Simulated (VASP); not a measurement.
# CuAs2 (I4/mmm) in VASP: notebook

The runs below take CuAs2 through single point, with r2SCAN, LDA, RPBE.

All numbers are computed with VASP 6.6.1; they aren't measurements. Logs are shortened: lines on timing, memory, paths and dates and some standing lists are left out, and cuts for length are marked.

### Step 1. Starting point

The structure is tetragonal, space group I4/mmm (No. 139). Conventional cell: a = 4.267 Å, b = 4.267 Å, c = 6.066 Å, α = 90.00°, β = 90.00°, γ = 90.00°. As (site symmetry -4m2) is surrounded by 4 Cu at 2.62 Å. Cu (site symmetry 4/mmm) is surrounded by 8 As at 2.62 Å.

The cell comes from a database or a generator and needn't be the stable form of this composition.

### Step 2. Single point, r2SCAN

The input, INCAR:

```
SYSTEM = CuAs2
  PREC = Accurate
  ENCUT = 520
  EDIFF = 1E-7
  ISMEAR = -1
  SIGMA = 0.05
  LREAL = .False.
  LASPH = .True.
  NELM = 60
  ALGO = Normal
  ISIF = 2
  LWAVE = .False.
  LCHARG = .True.
  METAGGA = R2SCAN
  LMIXTAU = .True.
  LELF = .True.
  LVHAR = .True.
```

The input, KPOINTS:

```
regular mesh
0
Gamma
  9 9 9
  0 0 0
```

The input, POSCAR:

```
CuAs2
1.0
   -2.1333820000      2.1333820000      3.0330850000
    2.1333820000     -2.1333820000      3.0330850000
    2.1333820000      2.1333820000     -3.0330850000
As Cu
2 1
Direct
    0.2500000000      0.7500000000      0.5000000000
    0.7500000000      0.2500000000      0.5000000000
    0.0000000000      0.0000000000      0.0000000000
```

Potentials or basis: VASP PAW PBE potentials, release 64 (As, Cu).

Started as:

```
> cat potpaw_PBE.64/As/POTCAR potpaw_PBE.64/Cu/POTCAR > POTCAR
> mpirun -np 1 vasp_std > vasp.out
```

OUTCAR:

```text
SYSTEM = CuAs2
   PREC = Accurate
   ENCUT = 520
   EDIFF = 1E-7
   ISMEAR = -1
   LREAL = .False.
   LASPH = .True.
   NELM = 60
   ISIF = 2
   METAGGA = R2SCAN

 ion  position               nearest neighbor table
   1  0.250  0.750  0.500-   3 2.62   3 2.62   3 2.62   3 2.62
   2  0.750  0.250  0.500-   3 2.62   3 2.62   3 2.62   3 2.62
   3  0.000  0.000  0.000-   2 2.62   1 2.62   1 2.62   2 2.62   1 2.62   2 2.62   2 2.62   1 2.62

  LATTYP: Found a body centered tetragonal cell.
 ALAT       =     4.2667640000
 C/A-ratio  =     1.4217261606

  Lattice vectors:

 A1 = (  -2.1333820000,   2.1333820000,   3.0330850000)
 A2 = (   2.1333820000,  -2.1333820000,   3.0330850000)
 A3 = (   2.1333820000,   2.1333820000,  -3.0330850000)

Analysis of symmetry for initial positions (statically):
=====================================================================
 Subroutine PRICEL returns:
 Original cell was already a primitive cell.

 Routine SETGRP: Setting up the symmetry group for a
 body centered tetragonal supercell.

 Subroutine GETGRP returns: Found 16 space group operations
 (whereof 16 operations were pure point group operations)
 out of a pool of 16 trial point group operations.

The static configuration has the point symmetry D_4h.

Analysis of symmetry for dynamics (positions and initial velocities):
=====================================================================
 Subroutine PRICEL returns:
 Original cell was already a primitive cell.

 Routine SETGRP: Setting up the symmetry group for a
 body centered tetragonal supercell.

 Subroutine GETGRP returns: Found 16 space group operations
 (whereof 16 operations were pure point group operations)
 out of a pool of 16 trial point group operations.

The dynamic configuration has the point symmetry D_4h.

 Subroutine INISYM returns: Found 16 space group operations
 (whereof 16 operations are pure point group operations),
 and found     1 'primitive' translations

----------------------------------------------------------------------------------------

                                     Primitive cell

  volume of cell :      55.2181

  direct lattice vectors                    reciprocal lattice vectors
    -2.133382000  2.133382000  3.033085000     0.000000000  0.234369653  0.164848661
     2.133382000 -2.133382000  3.033085000     0.234369653  0.000000000  0.164848661
     2.133382000  2.133382000 -3.033085000     0.234369653  0.234369653  0.000000000
[... 97 lines left out ...]
   NELECT =      21.0000    total number of electrons
   NUPDOWN=      -1.0000    fix difference up-down
   EMIN   =  10.00;   EMAX   =-10.00  energy-range for DOS
   EFERMI =   0.00;   METHOD = LEGACY
   ISMEAR =    -1;   SIGMA  =   0.05  broadening in eV -4-tet -1-fermi 0-gaus
   EFERMI_NEDOS =   21; number of points for ismear=-14 and -15
   IALGO  =     38    algorithm
   IMIX   =      4    mixing-type and parameters
     AMIX     =   0.40;   BMIX     =  1.00
     AMIX_MAG =   1.60;   BMIX_MAG =  1.00
  volume/ion in A,a.u.               =      18.41       124.21
  Fermi-wavevector in a.u.,A,eV,Ry     =   1.186098  2.241401 19.141070  1.406829
  Thomas-Fermi vector in A             =   2.322278
   LORBIT       =      0    0 simple, 1 ext, 2 COOP (PROOUT), +10 PAW based schemes
   METAGGA = R2SCAN    functional components
   LHFCALC =     F    Hartree Fock is set to
   AEXX    =    0.0000 exact exchange contribution
   IVDW    =     0    specifies the selected vdW correction
   LEPSILON=     F    determine dielectric tensor
   LRPA    =     F    only Hartree local field effects (RPA)
 non-spin polarized calculation
  energy-cutoff  :      520.00
  volume of cell :       55.22
 maximum number of plane-waves:      1500
   NGX = 15   NGY = 15   NGZ = 15

 number of electron      21.0000015 magnetization

 Free energy of the ion-electron system (eV)
  ---------------------------------------------------
  ext. energy  EPLUGINS =         0.00000000
  ---------------------------------------------------
  free energy    TOTEN  =       -39.55677014 eV

  energy without entropy =      -39.53968054  energy(sigma->0) =      -39.54822534

 E-fermi :   5.6782     XC(G=0): -11.1784

 val. band max:        5.6476914573   @ k =   0.4444   0.0000   0.0000
 cond. band min:       5.6886603303   @ k =   0.1111   0.1111  -0.0000
 fundamental gap:      0.0409688730
 Fermi energy:         5.6782189176

 k-point     1 :       0.0000    0.0000    0.0000
  band No.  band energies     occupation
      1      -8.9118      2.00000
      2      -2.1522      2.00000
      3       0.6692      2.00000
      4       0.6693      2.00000
      5       0.6923      2.00000
      6       2.1275      2.00000
      7       2.1312      2.00000
      8       5.0369      1.99999
      9       5.0370      1.99999
     10       5.0904      1.99998
     11       6.8066      0.00000
     12       6.9355      0.00000
     13       6.9355      0.00000
     14       9.7631      0.00000
[... 377 lines left out ...]
      1      -6.4959      2.00000
      2      -4.8659      2.00000
      3      -1.5575      2.00000
      4       0.7745      2.00000
      5       0.9380      2.00000
      6       1.9214      2.00000
      7       1.9644      2.00000
      8       2.2804      2.00000
      9       2.3106      2.00000
     10       3.0000      2.00000
     11       7.7012      0.00000
     12       9.0424      0.00000
     13       9.1800      0.00000
     14      10.3978      0.00000

 [... further k-points ...]

------------------------ aborting loop because EDIFF is reached ----------------------------------------

  FORCE on cell =-STRESS in cart. coord.  units (eV):
  Direction    XX          YY          ZZ          XY          YZ          ZX
  --------------------------------------------------------------------------------------
  -------------------------------------------------------------------------------------
  Total       -0.6864418     -0.6864418     -0.5869305      0.0000000      0.0000000      0.0000000
  in kB      -19.9173928    -19.9173928    -17.0300305      0.0000000      0.0000000      0.0000000
  external PRESSURE =     -18.9549387 kB  Pullay stress =       0.0000000 kB

 VOLUME and BASIS-vectors are now :
 -----------------------------------------------------------------------------
  energy-cutoff  :      520.00
  volume of cell :       55.22
      direct lattice vectors                 reciprocal lattice vectors
    -2.133382000  2.133382000  3.033085000     0.000000000  0.234369653  0.164848661
     2.133382000 -2.133382000  3.033085000     0.234369653  0.000000000  0.164848661
     2.133382000  2.133382000 -3.033085000     0.234369653  0.234369653  0.000000000

 POSITION                                       TOTAL-FORCE (eV/Angst)
 -----------------------------------------------------------------------------------
      2.13338      0.00000      1.51654        -0.000000      0.000000     -0.000000
      0.00000      2.13338      1.51654         0.000000     -0.000000      0.000000
      0.00000      0.00000      0.00000         0.000000      0.000000      0.000000
 -----------------------------------------------------------------------------------
    total drift:                                0.000000     -0.000000     -0.000000

  FREE ENERGIE OF THE ION-ELECTRON SYSTEM (eV)
  ---------------------------------------------------
  free  energy   TOTEN  =       -39.5567701375 eV

  energy  without entropy=      -39.5396805428  energy(sigma->0) =      -39.54822534
```

Wall time 2.6 min (1 thread of Intel Xeon Platinum 8488C (Sapphire Rapids), shared host); peak memory 0.22 GiB.

Results:

```yaml
Free_energy: -39.5568 eV
Pressure: -1.9 GPa
Band_gap_on_the_k_mesh: none (metal or under the smearing width)
```

Stress tensor (GPa, compression positive):
```
-1.99  0.00  0.00
 0.00 -1.99  0.00
 0.00  0.00 -1.70
```

Caveat: the PAW data sets were made with another functional, which shifts forces and pressure a little.

### Step 3. Single point, LDA

The input, INCAR:

```
SYSTEM = CuAs2
ALGO = Normal
EDIFF = 1E-7
ENCUT = 500
GGA = CA
ISIF = 2
ISMEAR = 0
LASPH = .TRUE.
LCHARG = .FALSE.
LREAL = .FALSE.
LWAVE = .FALSE.
NBANDS = 18
NELM = 80
PREC = Accurate
SIGMA = 0.05
```

The input, KPOINTS:

```
k-points
0
G
  9 9 9
  0 0 0
```

The input, POSCAR:

```
CuAs2
1.0
   -2.1333820000      2.1333820000      3.0330850000
    2.1333820000     -2.1333820000      3.0330850000
    2.1333820000      2.1333820000     -3.0330850000
As Cu
2 1
Cartesian
    2.1333820000      0.0000000000      1.5165425000
    0.0000000000      2.1333820000      1.5165425000
    0.0000000000      0.0000000000      0.0000000000
```

Potentials or basis: VASP PAW LDA potentials, release 64 (As, Cu).

Started as:

```
> cat potpaw_LDA.64/As/POTCAR potpaw_LDA.64/Cu/POTCAR > POTCAR
> mpirun -np 1 vasp_std > vasp.out
```

Wall time 78 s (1 thread of Intel Xeon Platinum 8259CL at 2.50GHz (Skylake/Cascade Lake), shared host); peak memory 0.2 GiB.

The run converged. Its results:

| Quantity | Value |
| --- | --- |
| Free energy | -14.9468 eV |
| Pressure | -6.1 GPa |
| Band gap on the k mesh | none (metal or under the smearing width) |

Stress tensor (GPa, compression positive):
```
-6.26  0.00  0.00
 0.00 -6.26  0.00
 0.00  0.00 -5.67
```

Levels at points of the mesh, in eV from the Fermi level:
```tsv
k point	band 8	band 9	band 10	band 11	band 12	band 13
(0.00, 0.00, 0.00)	-0.58	-0.58	-0.52	1.08	1.20	1.20
```

### Step 4. Single point, LDA

The input, run.py:

```python
from ase.calculators.vasp import Vasp
from ase.dft.bandgap import bandgap
from ase.spacegroup import crystal

atoms = crystal(
    ['As', 'Cu'],
    basis=[[0.5, 0.0, 0.25], [0.0, 0.0, 0.0]],
    spacegroup=139,
    setting=1,
    cellpar=[4.266764, 4.266764, 6.06617, 90.0, 90.0, 90.0],
    primitive_cell=True,
)
calc = Vasp(
    directory='calc',
    xc='lda',
    pp='LDA',
    setups='minimal',
    prec='Accurate',
    encut=500,
    ediff=1e-06,
    ismear=0,
    sigma=0.05,
    lreal=False,
    lasph=True,
    nelm=100,
    algo='Normal',
    isif=2,
    lwave=False,
    lcharg=False,
    kpts=[9, 9, 9],
    gamma=True,
    nbands=18,
)
atoms.calc = calc

print('energy (eV):', atoms.get_potential_energy())
print('free energy (eV):', atoms.get_potential_energy(force_consistent=True))
print('forces (eV/A):')
print(atoms.get_forces())
print('stress (eV/A^3, Voigt):', atoms.get_stress())
print('Fermi level (eV):', calc.get_fermi_level())
gap, top, bottom = bandgap(calc)
print('band gap (eV):', gap, 'from (spin, k, band)', top, 'to', bottom)
```

Started as:

```
> python run.py
```

Run time: 75 s. Hardware: 1 thread of Intel Xeon Platinum 8259CL at 2.50GHz (Skylake/Cascade Lake), shared host; peak memory 0.2 GiB.

The run converged. Its results:

```yaml
Free_energy: -14.9468 eV
Pressure: -6.0 GPa
Band_gap_on_the_k_mesh: none (metal or under the smearing width)
```

Stress tensor (GPa, compression positive):
```
-6.22  0.00  0.00
 0.00 -6.22  0.00
 0.00  0.00 -5.63
```

Levels at points of the mesh, in eV from the Fermi level:
```
           k point  band 6  band 7  band 8  band 9  band 10  band 11  band 12  band 13  band 14  band 15
(0.00, 0.00, 0.00)   -3.50   -3.50   -0.58   -0.58    -0.52     1.08     1.20     1.20     3.75     3.78
```

### Step 5. Single point, RPBE

The input, INCAR:

```
SYSTEM = CuAs2
PREC     = Accurate       ! precision mode
ENCUT    = 500            ! plane-wave cutoff, eV
EDIFF    = 1E-6           ! SCF threshold, eV
ISMEAR   = 0              ! smearing method
SIGMA    = 0.05           ! smearing width, eV
LREAL    = .FALSE.        ! projectors in reciprocal space
LASPH    = .TRUE.         ! aspherical terms in the spheres
NELM     = 100            ! most SCF steps
ALGO     = Fast           ! electronic algorithm
ISIF     = 2              ! what is computed and relaxed
LWAVE    = .FALSE.        ! write WAVECAR
LCHARG   = .TRUE.         ! write CHGCAR
GGA      = RP             ! functional
LELF     = .TRUE.         ! ELF
LVHAR    = .TRUE.       
NBANDS   = 18             ! bands
```

The input, KPOINTS:

```
Automatic mesh
0
G
  9 9 9
  0 0 0
```

POSCAR is that of step 3.

Potentials or basis: VASP PAW PBE potentials, release 64 (As, Cu).

Started as:

```
> cat potpaw_PBE.64/As/POTCAR potpaw_PBE.64/Cu/POTCAR > POTCAR
> mpirun -np 1 vasp_std > vasp.out
```

OUTCAR:

```text
SYSTEM = CuAs2
   PREC = Accurate
   ENCUT = 500
   EDIFF = 1E-6
   ISMEAR = 0
   LREAL = .FALSE.
   LASPH = .TRUE.
   NELM = 100
   ISIF = 2
   GGA = RP

 ion  position               nearest neighbor table
   1  0.250  0.750  0.500-   3 2.62   3 2.62   3 2.62   3 2.62
   2  0.750  0.250  0.500-   3 2.62   3 2.62   3 2.62   3 2.62
   3  0.000  0.000  0.000-   2 2.62   1 2.62   1 2.62   2 2.62   1 2.62   2 2.62   2 2.62   1 2.62

  LATTYP: Found a body centered tetragonal cell.
 ALAT       =     4.2667640000
 C/A-ratio  =     1.4217261606

[... 698 lines left out ...]

  FORCE on cell =-STRESS in cart. coord.  units (eV):
  Direction    XX          YY          ZZ          XY          YZ          ZX
  --------------------------------------------------------------------------------------
  -------------------------------------------------------------------------------------
  Total        0.8544553      0.8544553      1.0348361      0.0000000      0.0000000      0.0000000
  in kB       24.7923721     24.7923721     30.0261967      0.0000000      0.0000000      0.0000000
  external PRESSURE =      26.5369803 kB  Pullay stress =       0.0000000 kB

 VOLUME and BASIS-vectors are now :
 -----------------------------------------------------------------------------
  energy-cutoff  :      500.00
  volume of cell :       55.22
      direct lattice vectors                 reciprocal lattice vectors
    -2.133382000  2.133382000  3.033085000     0.000000000  0.234369653  0.164848661
     2.133382000 -2.133382000  3.033085000     0.234369653  0.000000000  0.164848661
     2.133382000  2.133382000 -3.033085000     0.234369653  0.234369653  0.000000000

 POSITION                                       TOTAL-FORCE (eV/Angst)
 -----------------------------------------------------------------------------------
      2.13338      0.00000      1.51654        -0.000000     -0.000000     -0.000000
      0.00000      2.13338      1.51654         0.000000      0.000000      0.000000
      0.00000      0.00000      0.00000         0.000000     -0.000000     -0.000000
 -----------------------------------------------------------------------------------
    total drift:                                0.000000     -0.000000     -0.000000

  FREE ENERGIE OF THE ION-ELECTRON SYSTEM (eV)
  ---------------------------------------------------
  free  energy   TOTEN  =       -11.3665480583 eV

  energy  without entropy=      -11.3637496714  energy(sigma->0) =      -11.36514886
```

OSZICAR:

```text
N       E                     dE             d eps       ncg     rms          rms(c)
DAV:   1     0.112218380059E+03    0.11222E+03   -0.88365E+03  2734   0.120E+03
DAV:   2    -0.421976424742E+01   -0.11644E+03   -0.11008E+03  2792   0.245E+02
DAV:   3    -0.127186685660E+02   -0.84989E+01   -0.82278E+01  3518   0.705E+01
DAV:   4    -0.129285911098E+02   -0.20992E+00   -0.20895E+00  3448   0.965E+00
DAV:   5    -0.129320567912E+02   -0.34657E-02   -0.34651E-02  3380   0.140E+00    0.131E+01
RMM:   6    -0.158310701439E+02   -0.28990E+01   -0.31823E+01  3317   0.793E+01    0.126E+01
RMM:   7    -0.115608044809E+02    0.42703E+01   -0.98521E+00  2961   0.470E+01    0.295E+00
RMM:   8    -0.113631863382E+02    0.19762E+00   -0.88419E-01  2900   0.136E+01    0.988E-01
RMM:   9    -0.113657677369E+02   -0.25814E-02   -0.66493E-02  3301   0.201E+00    0.375E-01
RMM:  10    -0.113709965094E+02   -0.52288E-02   -0.47364E-02  3337   0.272E+00    0.577E-01
RMM:  11    -0.113685608031E+02    0.24357E-02   -0.23658E-02  3157   0.244E+00    0.393E-01
RMM:  12    -0.113668623154E+02    0.16985E-02   -0.18484E-03  3302   0.551E-01    0.144E-01
RMM:  13    -0.113665474902E+02    0.31483E-03   -0.86897E-04  3428   0.235E-01    0.462E-02
RMM:  14    -0.113665504339E+02   -0.29436E-05   -0.34687E-04  3454   0.108E-01    0.191E-02
RMM:  15    -0.113665601932E+02   -0.97593E-05   -0.89858E-05  3230   0.115E-01    0.330E-02
RMM:  16    -0.113665478092E+02    0.12384E-04   -0.44599E-05  3163   0.106E-01    0.502E-03
RMM:  17    -0.113665480583E+02   -0.24908E-06   -0.64714E-06  3120   0.202E-02
   1 F= -.11366548E+02 E0= -.11365149E+02  d E =-.279839E-02
```

Run time: 84 s. Hardware: 1 thread of Intel Xeon Platinum 8259CL at 2.50GHz (Skylake/Cascade Lake), shared host; peak memory 0.21 GiB.

What came out:

```
Free energy            : -11.3665 eV
Pressure               : 2.7 GPa
Band gap on the k mesh : none (metal or under the smearing width)
```

Caveat: the PAW data sets were made with another functional, which shifts forces and pressure a little.

### Step 6. Single point, RPBE

The input, run.py:

```python
from ase import Atoms
from ase.calculators.vasp import Vasp
from ase.dft.bandgap import bandgap

atoms = Atoms(
    ['As', 'As', 'Cu'],
    cell=[[-2.133382, 2.133382, 3.033085], [2.133382, -2.133382, 3.033085], [2.133382, 2.133382, -3.033085]],
    scaled_positions=[[0.25, 0.75, 0.5], [0.75, 0.25, 0.5], [0.0, 0.0, 0.0]],
    pbc=True,
)
calc = Vasp(
    directory='calc',
    xc='rpbe',
    pp='PBE',
    setups='minimal',
    prec='Accurate',
    encut=500,
    ediff=1e-06,
    ismear=0,
    sigma=0.05,
    lreal=False,
    lasph=True,
    nelm=80,
    algo='Fast',
    isif=2,
    lwave=False,
    lcharg=True,
    lelf=True,
    lvhar=True,
    kpts=[9, 9, 9],
    gamma=True,
    nbands=18,
)
atoms.calc = calc

print('energy (eV):', atoms.get_potential_energy())
print('free energy (eV):', atoms.get_potential_energy(force_consistent=True))
print('forces (eV/A):')
print(atoms.get_forces())
print('stress (eV/A^3, Voigt):', atoms.get_stress())
print('Fermi level (eV):', calc.get_fermi_level())
gap, top, bottom = bandgap(calc)
print('band gap (eV):', gap, 'from (spin, k, band)', top, 'to', bottom)
```

Potentials or basis: VASP PAW PBE potentials, release 64 (As, Cu).

Started as:

```
> python run.py
```

Wall time 83 s (1 thread of Intel Xeon Platinum 8259CL at 2.50GHz (Skylake/Cascade Lake), shared host); peak memory 0.22 GiB.

The run converged. Its results:

* Free energy: -11.3665 eV
* Pressure: 2.7 GPa
* Band gap on the k mesh: none (metal or under the smearing width)

Stress tensor (GPa, compression positive):
```
2.48 0.00 0.00
0.00 2.48 0.00
0.00 0.00 3.00
```

Levels at points of the mesh, in eV from the Fermi level:
```tsv
k point	band 6	band 7	band 8	band 9	band 10	band 11	band 12	band 13	band 14	band 15
(0.00, 0.00, 0.00)	-3.44	-3.44	-0.58	-0.58	-0.53	1.09	1.21	1.21	3.74	3.77
```

Caveat: the PAW data sets were made with another functional, which shifts forces and pressure a little.

### Step 7. The runs side by side

```tsv
level	potentials or basis	cutoff (eV)	smearing	gap on the mesh (eV)	pressure (GPa)
r2SCAN	VASP PAW PBE potentials, release 64 (As, Cu)	520	fermi-dirac 0.05 eV	none	-1.9
LDA	VASP PAW LDA potentials, release 64 (As, Cu)	500	gaussian 0.05 eV	none	-6.0
RPBE	VASP PAW PBE potentials, release 64 (As, Cu)	500	gaussian 0.05 eV	none	2.7
```

Alike in all rows: task single point; no spin polarisation; cell as given; k mesh 9 × 9 × 9.

Caveats: the PAW data sets were made with another functional, which shifts forces and pressure a little (some runs).

Absolute energies hang on the potentials; compare differences alone.
